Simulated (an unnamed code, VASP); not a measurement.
## Be2C: VASP beside the unnamed code

One calculation is typed for both programs; each brings its own data sets and cutoff. How far apart do they land? The cell is taken from a series of VASP runs on this material, whose earlier steps may have relaxed, scaled or displaced it; both programs get it as it stands.

Main program and level: unnamed code; plane waves, with VASP 6.6.1 beside it; zone-centre phonons at LDA.

## 1. The structure

The structure is cubic, space group Fm-3m (No. 225). Conventional cell: a = 4.330 Å, b = 4.330 Å, c = 4.330 Å, α = 90.00°, β = 90.00°, γ = 90.00°. Nearest to Be lie 4 C at 1.87 Å. C has 8 Be at 1.87 Å nearest. Farther neighbours are not listed.

As a file:

```xyz
3
Lattice="0.0000 2.1650 2.1650 2.1650 0.0000 2.1650 2.1650 2.1650 0.0000" Properties=species:S:1:pos:R:3 pbc="T T T"
Be    1.0825    1.0825    1.0825
Be    3.2475    3.2475    3.2475
C     0.0000    0.0000    0.0000
```

## 2. VASP: zone-centre phonons, LDA

Second derivatives magnify differences that forces hide, and they need a tight electronic threshold.

Lines of VASP's logs that name or quote its potential files are left out.

INCAR reads:

```
SYSTEM = Be2C
PREC = Accurate
ENCUT = 520
EDIFF = 1E-08
NELM = 100
ISMEAR = 0
SIGMA = 0.02
LREAL = .FALSE.
ALGO = Normal
GGA = CA
NBANDS = 10
LORBIT = 11
LWAVE = .FALSE.
LCHARG = .FALSE.
KPAR = 4
IBRION = 8
LEPSILON = .TRUE.
```

POSCAR reads:

```
Be2C
1.0
    0.0000000000      2.1650000000      2.1650000000
    2.1650000000      0.0000000000      2.1650000000
    2.1650000000      2.1650000000      0.0000000000
Be C
2 1
Direct
    0.2500000000      0.2500000000      0.2500000000
    0.7500000000      0.7500000000      0.7500000000
    0.0000000000      0.0000000000      0.0000000000
```

KPOINTS reads:

```
Automatic mesh
0
Gamma
16 16 16
0 0 0
```

Potentials, in the order of the species: Be and C (LDA family, release 64).

Command:

```bash
$ mpirun -np 4 vasp_std
```

Numbers of over 12 decimals in the logs are rounded to 6 here.

What it wrote:

```text
[banner, memory and clock lines left out]
running    4 mpi-ranks, on    1 nodes
 distrk:  each k-point on    1 cores,    4 groups
 distr:  one band on    1 cores,    1 groups

 POSCAR found type information on POSCAR BeC
 POSCAR found :  2 types and       3 ions
 LDA part: xc-table for (Slater(with rela. corr.)+CA(PZ))
 , standard interpolation
 POSCAR, INCAR and KPOINTS ok, starting setup
 FFT: planning ... GRIDC
 FFT: planning ... GRID_SOFT
 FFT: planning ... GRID
 WAVECAR not read
 entering main loop
       N       E                     dE             d eps       ncg     rms          rms(c)
DAV:   1    -0.382207700025E+00   -0.38221E+00   -0.41351E+03  2916   0.736E+02
DAV:   2    -0.200269435791E+02   -0.19645E+02   -0.18194E+02  4004   0.107E+02
DAV:   3    -0.205941238588E+02   -0.56718E+00   -0.56541E+00  3698   0.161E+01
DAV:   4    -0.205961110388E+02   -0.19872E-02   -0.19862E-02  3534   0.999E-01
DAV:   5    -0.205961152279E+02   -0.41891E-05   -0.41889E-05  3516   0.433E-02    0.547E+00
DAV:   6    -0.194926664840E+02    0.11034E+01   -0.34665E+00  3150   0.953E+00    0.210E+00
DAV:   7    -0.194308289612E+02    0.61838E-01   -0.17796E-01  3672   0.287E+00    0.125E+00
DAV:   8    -0.194105413305E+02    0.20288E-01   -0.16617E-02  3044   0.959E-01    0.216E-01
DAV:   9    -0.194102887832E+02    0.25255E-03   -0.61787E-04  3362   0.152E-01    0.105E-01
DAV:  10    -0.194102864936E+02    0.22896E-05   -0.87093E-05  3702   0.651E-02    0.650E-03
DAV:  11    -0.194102857017E+02    0.79195E-06   -0.42622E-06  3402   0.124E-02    0.202E-03
DAV:  12    -0.194102857175E+02   -0.15825E-07   -0.11876E-07  3434   0.287E-03    0.266E-04
DAV:  13    -0.194102857156E+02    0.18762E-08   -0.12922E-09  1984   0.259E-04
   1 F= -.19410286E+02 E0= -.19410286E+02  d E =-.295159E-37
 Linear response reoptimize wavefunctions to high precision
DAV:   1    -0.194102857143E+02    0.13046E-08   -0.41224E-11  2528   0.660E-05
DAV:   2    -0.194102857143E+02   -0.52864E-11   -0.17536E-12  1640   0.119E-05
 Linear response G [H, r] |phi>, progress :
  Direction:   1
       N       E                     dE             d eps       ncg     rms
RMM:   1    -0.408310921232E+02   -0.40831E+02   -0.56732E+01  7048   0.408E+01
RMM:   2    -0.323908956136E+02    0.84402E+01   -0.10118E+00  4677   0.743E+00
RMM:   3    -0.323933894744E+02   -0.24939E-02   -0.67501E-03  4921   0.540E-01
RMM:   4    -0.323932642792E+02    0.12520E-03   -0.10658E-04  5208   0.444E-02
RMM:   5    -0.323932584573E+02    0.58219E-05   -0.70569E-07  5098   0.461E-03
RMM:   6    -0.323932579116E+02    0.54576E-06    0.53569E-06  4936   0.642E-04
RMM:   7    -0.323932577751E+02    0.13646E-06    0.73003E-06  4082   0.217E-04
RMM:   8    -0.323932577945E+02   -0.19401E-07    0.65730E-06  3881   0.175E-04
RMM:   9    -0.323932577989E+02   -0.43408E-08    0.62341E-06  3820   0.171E-04
RMM:  10    -0.323932578057E+02   -0.68348E-08    0.54734E-06  3598   0.171E-04
RMM:  11    -0.323932580258E+02   -0.22010E-06    0.53978E-06  3101   0.171E-04
 Linear response G [H, r] |phi>, progress :
  Direction:   2
       N       E                     dE             d eps       ncg     rms
RMM:   1    -0.360728294868E+02   -0.36073E+02   -0.23210E+01  6946   0.392E+01
RMM:   2    -0.344572446575E+02    0.16156E+01   -0.66230E-01  4594   0.611E+00
RMM:   3    -0.344620379562E+02   -0.47933E-02   -0.47428E-03  4907   0.461E-01
RMM:   4    -0.344619374921E+02    0.10046E-03   -0.17613E-04  5277   0.363E-02
RMM:   5    -0.344619247756E+02    0.12716E-04   -0.12749E-05  5103   0.406E-03
RMM:   6    -0.344619241039E+02    0.67170E-06   -0.54381E-06  5031   0.550E-04
RMM:   7    -0.344619239377E+02    0.16617E-06   -0.35285E-06  4054   0.175E-04
RMM:   8    -0.344619239443E+02   -0.66078E-08   -0.37572E-06  4046   0.131E-04
RMM:   9    -0.344619239537E+02   -0.94111E-08   -0.37043E-06  3922   0.126E-04
RMM:  10    -0.344619239706E+02   -0.16919E-07   -0.33694E-06  3686   0.126E-04
RMM:  11    -0.344619238293E+02    0.14136E-06    0.23589E-06  3057   0.126E-04
 Linear response G [H, r] |phi>, progress :
  Direction:   3
       N       E                     dE             d eps       ncg     rms
RMM:   1    -0.253124823029E+02   -0.25312E+02    0.81699E+01  6664   0.409E+01
RMM:   2    -0.220983432915E+02    0.32141E+01   -0.83286E-01  4604   0.688E+00
RMM:   3    -0.221001860476E+02   -0.18428E-02   -0.62390E-03  4882   0.513E-01
RMM:   4    -0.221001332679E+02    0.52780E-04   -0.72920E-05  5039   0.473E-02
RMM:   5    -0.221001322617E+02    0.10062E-05   -0.13616E-06  4959   0.549E-03
RMM:   6    -0.221001322490E+02    0.12706E-07   -0.81293E-08  4658   0.791E-04
RMM:   7    -0.221001322565E+02   -0.74357E-08   -0.75511E-08  3997   0.205E-04
 Linear response to external field (no local field effect), progress :
  Direction:   1
       N       E                     dE             d eps       ncg     rms          rms(c)
RMM:   1    -0.404832935174E+00   -0.40483E+00   -0.15415E+00  6563   0.267E+00
RMM:   2    -0.408059593696E+00   -0.32267E-02   -0.15526E-03  4679   0.284E-01
RMM:   3    -0.408069098645E+00   -0.95049E-05   -0.63033E-06  4763   0.164E-02
RMM:   4    -0.408069137159E+00   -0.38514E-07   -0.39213E-08  4810   0.137E-03
RMM:   5    -0.408069137507E+00   -0.34819E-09   -0.21469E-10  3968   0.107E-04
[...]
RMM:   4    -0.225421089960E+00   -0.33489E-07   -0.36037E-08  4651   0.120E-03
RMM:   5    -0.225421090278E+00   -0.31840E-09   -0.60547E-10  3695   0.936E-05
 change of polarisation eV/A/(eV/A) component  3 :     0.110    -0.145     0.451
 dielectric tensor                  component  3 :     0.984    -1.297     5.020
 Linear response to external field, progress :
  Direction:   1
       N       E                     dE             d eps       ncg     rms          rms(c)
RMM:   1    -0.349133313766E+00   -0.34913E+00   -0.13168E+00 15518   0.247E+00
RMM:   2    -0.352026321035E+00   -0.28930E-02   -0.13175E-03 11110   0.260E-01    0.760E-01
RMM:   3    -0.341818859775E+00    0.10207E-01   -0.59712E-03 11203   0.452E-01    0.445E-01
RMM:   4    -0.350535730432E+00   -0.87169E-02   -0.65377E-03 11167   0.474E-01    0.867E-02
RMM:   5    -0.353259464231E+00   -0.27237E-02   -0.92102E-05 11281   0.676E-02    0.593E-03
RMM:   6    -0.353314118779E+00   -0.54655E-04   -0.19733E-07 11782   0.358E-03    0.325E-03
RMM:   7    -0.353343279374E+00   -0.29161E-04   -0.27770E-08 11662   0.132E-03    0.133E-04
RMM:   8    -0.353345378120E+00   -0.20987E-05    0.79047E-10 10509   0.115E-04    0.677E-05
RMM:   9    -0.353344994698E+00    0.38342E-06    0.76721E-10  8626   0.489E-05    0.108E-05
RMM:  10    -0.353345173853E+00   -0.17916E-06    0.38213E-10  5675   0.373E-05    0.138E-06
 change of polarisation eV/A/(eV/A) component  1 :     0.667     0.197     0.081
 dielectric tensor                  component  1 :     6.946     1.754     0.722
 Linear response to external field, progress :
  Direction:   2
       N       E                     dE             d eps       ncg     rms          rms(c)
RMM:   1    -0.349107602409E+00   -0.34911E+00   -0.13166E+00 15534   0.247E+00
RMM:   2    -0.352026258967E+00   -0.29187E-02   -0.13243E-03 11125   0.261E-01    0.760E-01
RMM:   3    -0.341818843905E+00    0.10207E-01   -0.59716E-03 11218   0.452E-01    0.445E-01
RMM:   4    -0.350535708609E+00   -0.87169E-02   -0.65378E-03 11174   0.474E-01    0.867E-02
RMM:   5    -0.353259502723E+00   -0.27238E-02   -0.92136E-05 11284   0.676E-02    0.593E-03
RMM:   6    -0.353314114704E+00   -0.54612E-04   -0.19473E-07 11777   0.358E-03    0.325E-03
RMM:   7    -0.353343293202E+00   -0.29178E-04   -0.28160E-08 11677   0.132E-03    0.134E-04
RMM:   8    -0.353345382508E+00   -0.20893E-05   -0.13524E-09 10501   0.115E-04    0.676E-05
RMM:   9    -0.353345016499E+00    0.36601E-06   -0.89498E-10  8676   0.493E-05    0.100E-05
RMM:  10    -0.353345175729E+00   -0.15923E-06   -0.78826E-10  5617   0.373E-05    0.134E-06
 change of polarisation eV/A/(eV/A) component  2 :     0.158     0.667     0.019
 dielectric tensor                  component  2 :     1.412     6.946     0.172
 Linear response to external field, progress :
  Direction:   3
       N       E                     dE             d eps       ncg     rms          rms(c)
RMM:   1    -0.349109298738E+00   -0.34911E+00   -0.13166E+00 15533   0.247E+00
RMM:   2    -0.352026284725E+00   -0.29170E-02   -0.13228E-03 11124   0.261E-01    0.760E-01
RMM:   3    -0.341818841520E+00    0.10207E-01   -0.59716E-03 11219   0.452E-01    0.445E-01
RMM:   4    -0.350535710445E+00   -0.87169E-02   -0.65378E-03 11173   0.474E-01    0.867E-02
RMM:   5    -0.353259499263E+00   -0.27238E-02   -0.92136E-05 11286   0.676E-02    0.593E-03
RMM:   6    -0.353314110809E+00   -0.54612E-04   -0.19474E-07 11779   0.358E-03    0.325E-03
RMM:   7    -0.353343290859E+00   -0.29180E-04   -0.28149E-08 11664   0.132E-03    0.134E-04
RMM:   8    -0.353345379233E+00   -0.20884E-05   -0.13411E-09 10511   0.115E-04    0.676E-05
RMM:   9    -0.353345012790E+00    0.36644E-06   -0.88755E-10  8661   0.493E-05    0.100E-05
RMM:  10    -0.353345172591E+00   -0.15980E-06   -0.81175E-10  5661   0.373E-05    0.134E-06
 change of polarisation eV/A/(eV/A) component  3 :     0.040     0.132     0.667
 dielectric tensor                  component  3 :     0.355     1.180     6.946
 Linear response DOF=           2
 Linear response progress:
  Degree of freedom:   1/  2
       N       E                     dE             d eps       ncg     rms          rms(c)
RMM:   1    -0.111514464383E-01   -0.11151E-01   -0.87804E-03 30690   0.632E-01
RMM:   2    -0.996275246524E-02    0.11887E-02   -0.24700E-04 19912   0.134E-01    0.913E-02
RMM:   3    -0.984416734064E-02    0.11859E-03   -0.89488E-05 20215   0.651E-02    0.475E-02
RMM:   4    -0.998185475378E-02   -0.13769E-03   -0.83383E-05 19759   0.655E-02    0.517E-03
RMM:   5    -0.999757065637E-02   -0.15716E-04    0.74261E-06 20583   0.773E-03    0.591E-04
RMM:   6    -0.999857697655E-02   -0.10063E-05    0.13172E-07 20493   0.680E-04    0.290E-04
RMM:   7    -0.999844466016E-02    0.13232E-06   -0.54153E-08 21100   0.272E-04    0.336E-05
RMM:   8    -0.999849715458E-02   -0.52494E-07   -0.10024E-08 21246   0.456E-05    0.124E-05
RMM:   9    -0.999845015207E-02    0.47003E-07    0.11390E-08 21775   0.179E-05    0.642E-07
RMM:  10    -0.999844956693E-02    0.58514E-09    0.30578E-09 18687   0.426E-06    0.306E-07
 first order change of Fermi-energy   0.29437E+00
 force on displaced ion       1 direction 1 : -10.362  -0.000  -0.000
 Born effective charge ion    1 direction 1 :   1.540   0.000   0.000
 Linear response progress:
  Degree of freedom:   2/  2
       N       E                     dE             d eps       ncg     rms          rms(c)
RMM:   1    -0.124033539896E+00   -0.12403E+00    0.80298E-02 15154   0.207E+00
RMM:   2    -0.123612028472E+00    0.42151E-03   -0.15697E-03 10899   0.337E-01    0.189E-01
RMM:   3    -0.123686013461E+00   -0.73985E-04   -0.74684E-04 10094   0.177E-01    0.888E-02
RMM:   4    -0.124840345571E+00   -0.11543E-02   -0.57829E-04 10088   0.150E-01    0.173E-02
RMM:   5    -0.124851158632E+00   -0.10813E-04   -0.75556E-06 11214   0.206E-02    0.134E-03
RMM:   6    -0.124857737171E+00   -0.65785E-05   -0.53911E-08 11351   0.181E-03    0.681E-04
RMM:   7    -0.124854476701E+00    0.32605E-05    0.17994E-09 11583   0.276E-04    0.320E-05
RMM:   8    -0.124854700806E+00   -0.22411E-06    0.26486E-09 11358   0.515E-05    0.814E-06
RMM:   9    -0.124854691761E+00    0.90452E-08    0.28373E-09 11630   0.170E-05    0.295E-06
 first order change of Fermi-energy   0.52848E-03
 force on displaced ion       3 direction 1 : -10.268   0.000   0.000
 Born effective charge ion    3 direction 1 :  -3.079   0.000   0.000
 Born effective charges drift removed
 Linear response finished
```

[end of part 1 of 2]

[Lines on the potential files, build, host, timing and source positions are cut from VASP's logs without a mark.]

[Logs are printed without paths, hosts, clocks, repeated set-up lines and the standing remarks that a program may print on its own settings, such as how far it seeks lower states.]

[Hosts, paths, dates, database ids (printed as entryN), source tags and the programs' standing remarks are cut or masked in the printed files.]
